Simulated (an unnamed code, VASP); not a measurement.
# Cross-check of Ga2SO between VASP and the unnamed code, part 2 of 2

Aim: how closely do two programs agree when they are given the same cell, functional and k mesh? Of the first pair: The structure shown is the start of the unnamed-code relaxation below; VASP solves that cell, so the two are compared at the walk's first step.

VASP 6.6.1 and the unnamed code.

So far: The structure; the unnamed code: relaxation, PBE; VASP: single point, PBE, start cell, pair 1.

**3. VASP: single point, PBE, start cell, pair 1 (continued)**

Level of this step: PBE; plane waves and PAW (Ga_d, S, O) (VASP).

Numbers of over 12 decimals in the logs are rounded to 6 here.

From OUTCAR (step 3):

```text
ion  position               nearest neighbor table
   1  0.667  0.667  0.354-   4 2.16   4 2.16   4 2.16   2 2.25
   2  0.667  0.667  0.284-   3 2.16   3 2.16   3 2.16   1 2.25
   3  0.333  0.333  0.254-   2 2.16   2 2.16   2 2.16
   4  0.000  0.000  0.384-   1 2.16   1 2.16   1 2.16

  LATTYP: Found a hexagonal cell.
 ALAT       =     3.3250407720
 C/A-ratio  =     9.6926802437

 Subroutine GETGRP returns: Found  6 space group operations
 (whereof  6 operations were pure point group operations)

The static configuration has the point symmetry C_3v.

 Found     12 irreducible k-points:

   k-points           NKPTS =     12   k-points in BZ     NKDIM =     12   number of bands    NBANDS=     25

   dimension x,y,z NGX =    28 NGY =   28 NGZ =  240
   dimension x,y,z NGXF=    56 NGYF=   56 NGZF=  480

   ENCUT  =  520.0 eV  38.22 Ry    6.18 a.u.   6.18  6.18 59.92*2*pi/ulx,y,z

   NELECT =      38.0000    total number of electrons

 k-points in reciprocal lattice and weights: Automatic mesh
   0.00000000  0.00000000  0.00000000       0.012
   0.11111111  0.00000000  0.00000000       0.074
   0.22222222  0.00000000  0.00000000       0.074
   0.33333333  0.00000000  0.00000000       0.074
   0.44444444  0.00000000  0.00000000       0.074
   0.22222222  0.11111111  0.00000000       0.074
   0.33333333  0.11111111  0.00000000       0.148
   0.44444444  0.11111111  0.00000000       0.148
  -0.44444444  0.11111111  0.00000000       0.074
   0.44444444  0.22222222  0.00000000       0.074
  -0.44444444  0.22222222  0.00000000       0.148
  -0.33333333  0.33333333  0.00000000       0.025

 dipolmoment           0.000000      0.000000      0.154156 electrons x Angstroem

 average (electrostatic) potential at core
       1 -73.7934       2 -74.8319       3 -96.2491       4 -78.4322

 E-fermi :  -3.4556

 k-point     1 :       0.0000    0.0000    0.0000
  band No.  band energies     occupation
    ...
     15      -5.9118      2.00000
     16      -5.9118      2.00000
     17      -5.3541      2.00000
     18      -5.3541      2.00000
     19      -4.7498      2.00000
     20      -2.1378      0.00000
     21      -0.2922      0.00000
     22       0.4237      0.00000
     23       1.0421      0.00000
     24       1.1011      0.00000
    ...

 k-point     2 :       0.1111    0.0000    0.0000
  band No.  band energies     occupation
    ...
     15      -6.9408      2.00000
     16      -6.1808      2.00000
     17      -5.7579      2.00000
     18      -5.4381      2.00000
     19      -4.6895      2.00000
     20      -1.6365      0.00000
     21       0.0704      0.00000
     22       0.5805      0.00000
     23       0.9599      0.00000
     24       1.2755      0.00000
    ...

 k-point     3 :       0.2222    0.0000    0.0000
  band No.  band energies     occupation
    ...
     15      -7.9601      2.00000
     16      -6.7581      2.00000
     17      -6.3612      2.00000
     18      -5.6458      2.00000
     19      -4.6919      2.00000
     20      -1.2349      0.00000
     21      -0.5668      0.00000
     22       0.7892      0.00000
     23       1.3642      0.00000
     24       1.9176      0.00000
    ...

  Total        2.8569859      2.8569860      5.1084369     -0.0000005     -0.0000000     -0.0000000
  in kB       14.8338258     14.8338260     26.5236391     -0.0000026     -0.0000000     -0.0000000
  external PRESSURE =      18.7304303 kB  Pullay stress =       0.0000000 kB

  energy-cutoff  :      520.00
  volume of cell :      308.58
      direct lattice vectors                 reciprocal lattice vectors
     3.325041000  0.000000000  0.000000000     0.300748171 -0.173636984  0.000000000
     1.662520000  2.879570000  0.000000000     0.000000000  0.347274072  0.000000000
     0.000000000  0.000000000 32.228557000     0.000000000  0.000000000  0.031028383

 POSITION                                       TOTAL-FORCE (eV/Angst)
 -----------------------------------------------------------------------------------
      3.32504      1.91971     11.40767        -0.000000     -0.000000      5.208513
      3.32504      1.91971      9.15973         0.000000      0.000000      0.829205
      1.66252      0.95986      8.17656        -0.000000      0.000000     -3.069731
      0.00000      0.00000     12.39084         0.000000     -0.000000     -2.967987
 -----------------------------------------------------------------------------------
    total drift:                               -0.000052      0.000073      0.000013

  FREE ENERGIE OF THE ION-ELECTRON SYSTEM (eV)
  ---------------------------------------------------
  free  energy   TOTEN  =       -17.4026941753 eV

  energy  without entropy=      -17.4026941753  energy(sigma->0) =      -17.40269418

 vacuum level on the upper side and lower side of the slab         3.734         0.821

 total charge
# of ion       s       p       d       tot
------------------------------------------
    1        0.854   0.643  10.020  11.517
    2        0.914   1.045  10.094  12.053
    3        1.341   2.517   0.000   3.859
    4        1.583   3.256   0.000   4.839
--------------------------------------------------
tot          4.692   7.461  20.114  32.268

[... 3 further parts left out ...]
```

**4. Comparison**

Known differences besides the potentials themselves: the unnamed code cuts the interaction across the vacuum, VASP repeats the sheet with a dipole correction (LDIPOL); the cutoff is 420 eV in the unnamed code and 520 eV in VASP. Total energies have different zeros and are not compared.

Forces (eV/Å; atoms numbered as in POSCAR):

```csv
atom,"unnamed code x, y, z","VASP x, y, z"
Ga1,"0.000, 0.000, 5.232","0.000, 0.000, 5.209"
Ga2,"0.000, 0.000, 0.866","0.000, 0.000, 0.829"
S3,"0.000, 0.000, -3.094","0.000, 0.000, -3.070"
O4,"0.000, 0.000, -3.004","0.000, 0.000, -2.968"
```

The forces differ by 18 meV/Å r.m.s., which is 0.9 % of the r.m.s. force of 1.959 eV/Å (both taken over all components). Where the cell holds vacuum, a pressure given here is an average over it and none of the material.

**5. The unnamed code: relaxation, PBE**

This run makes the geometry at which the two programs are then compared.

The structure compared here is the end of the unnamed-code relaxation.

This is the run of step 2 again, met here at its other cell.

**6. VASP: single point, PBE, relaxed cell, pair 2**

The same cell, functional, mesh and smearing now go to VASP, with its own data sets.

INCAR

```
SYSTEM = Ga2SO
PREC = Accurate
ENCUT = 520
EDIFF = 1E-06
NELM = 120
ISMEAR = -1
SIGMA = 0.05
LREAL = .FALSE.
ALGO = Normal
GGA = PE
NBANDS = 25
LORBIT = 11
LWAVE = .FALSE.
LCHARG = .FALSE.
ISIF = 2
LDIPOL = .TRUE.
IDIPOL = 3
DIPOL = 0.5 0.5 0.319
LVHAR = .TRUE.
LASPH = .TRUE.
GGA_COMPAT = .FALSE.
EFERMI = MIDGAP
NELMDL = -8
KPAR = 2
```

POSCAR

```
Ga2SO
1.0
    3.3754525821     -0.0000000029      0.0000000000
    1.6877262936      2.9232276839      0.0000000000
    0.0000000000      0.0000000000     32.2285568518
Ga S O
2 1 1
Direct
    0.6666666667      0.6666666667      0.3625294122
    0.6666666667      0.6666666667      0.2854713962
    0.3333333333      0.3333333333      0.2482432811
    0.0000000000      0.0000000000      0.3801020035
```

KPOINTS

```
Automatic mesh
0
Gamma
9 9 1
0 0 0
```

The projector-augmented-wave data sets are Ga_d, S and O (PBE family, release 64).

Launch:

```console
mpirun -np 2 vasp_std
```

Log:

```text
[... set-up lines as in an earlier step ...]
 entering main loop
       N       E                     dE             d eps       ncg     rms          rms(c)
DAV:   1     0.278561949296E+03    0.27856E+03   -0.16980E+04   680   0.137E+03
DAV:   2     0.253063180048E+02   -0.25326E+03   -0.24729E+03   780   0.305E+02
DAV:   3    -0.186116376405E+02   -0.43918E+02   -0.43151E+02   793   0.122E+02
DAV:   4    -0.206162275866E+02   -0.20046E+01   -0.19995E+01   909   0.296E+01
[...]
DAV:  25    -0.185794761148E+02   -0.33978E-05   -0.12901E-07   523   0.287E-03    0.204E-04
DAV:  26    -0.185794773268E+02   -0.12121E-05   -0.44748E-08   548   0.127E-03    0.433E-04
DAV:  27    -0.185794781295E+02   -0.80270E-06   -0.19920E-08   517   0.129E-03
   1 F= -.18579478E+02 E0= -.18579478E+02  d E =-.595072E-07
```

Hardware: 2 MPI ranks of Intel Xeon Platinum 8259CL at 2.50GHz (Skylake/Cascade Lake), shared host.

Parts of OUTCAR (step 6):

```text
  Total        0.0922381      0.0922381     -0.0060356      0.0000000     -0.0000000     -0.0000000
  in kB        0.4647135      0.4647135     -0.0304087      0.0000000     -0.0000000     -0.0000000
  external PRESSURE =       0.2996727 kB  Pullay stress =       0.0000000 kB

 POSITION                                       TOTAL-FORCE (eV/Angst)
 -----------------------------------------------------------------------------------
      3.37545      1.94882     11.68380         0.000000     -0.000000     -0.031022
      3.37545      1.94882      9.20033        -0.000000      0.000000     -0.010517
      1.68773      0.97441      8.00052         0.000000     -0.000000      0.005920
      0.00000      0.00000     12.25014         0.000000     -0.000000      0.035619
 -----------------------------------------------------------------------------------
    total drift:                               -0.000000     -0.000000      0.000118

  FREE ENERGIE OF THE ION-ELECTRON SYSTEM (eV)
  ---------------------------------------------------
  free  energy   TOTEN  =       -18.5794781295 eV

  energy  without entropy=      -18.5794780700  energy(sigma->0) =      -18.57947810

[... 1 part as in an earlier step ...]

[... 2 further parts left out ...]
[key lines of the parts left out:]
E-fermi :  -3.2684
```

**7. Comparison**

The two programs side by side:

```csv
quantity,unnamed code,VASP,difference
gap on the k mesh (eV),1.378,1.374,+0.004
```

The largest component of a force difference here is 35 meV/Å. A gap on the mesh is an upper bound, since the band edges may lie between its points. Where the cell holds vacuum, a pressure given here is an average over it and none of the material.

**8. Outcome**

* r.m.s. force difference (single point, PBE, start cell, pair 1): 0.90 % of the r.m.s. force
* r.m.s. force difference (single point, PBE, relaxed cell, pair 2): 14 meV/Å

What this shows: The r.m.s. force difference is 14 meV/Å (single point, PBE, relaxed cell, pair 2), beyond the 12 meV/Å picked in this series as the mark of a large difference. What causes the difference of the single point, PBE, relaxed cell, pair 2 pair stays open here. Such differences can come from data sets, numerical settings and the points named under the comparisons, not from the functional's error against experiment.

[Lines on the potential files, build, host, timing and source positions are cut from VASP's logs without a mark.]

[Logs are printed without paths, hosts, clocks, repeated set-up lines and the standing remarks that a program may print on its own settings, such as how far it seeks lower states.]

[Hosts, paths, dates, database ids (printed as entryN), source tags and the programs' standing remarks are cut or masked in the printed files.]

[VASP runs that did not converge can be left out without a line of their own.]
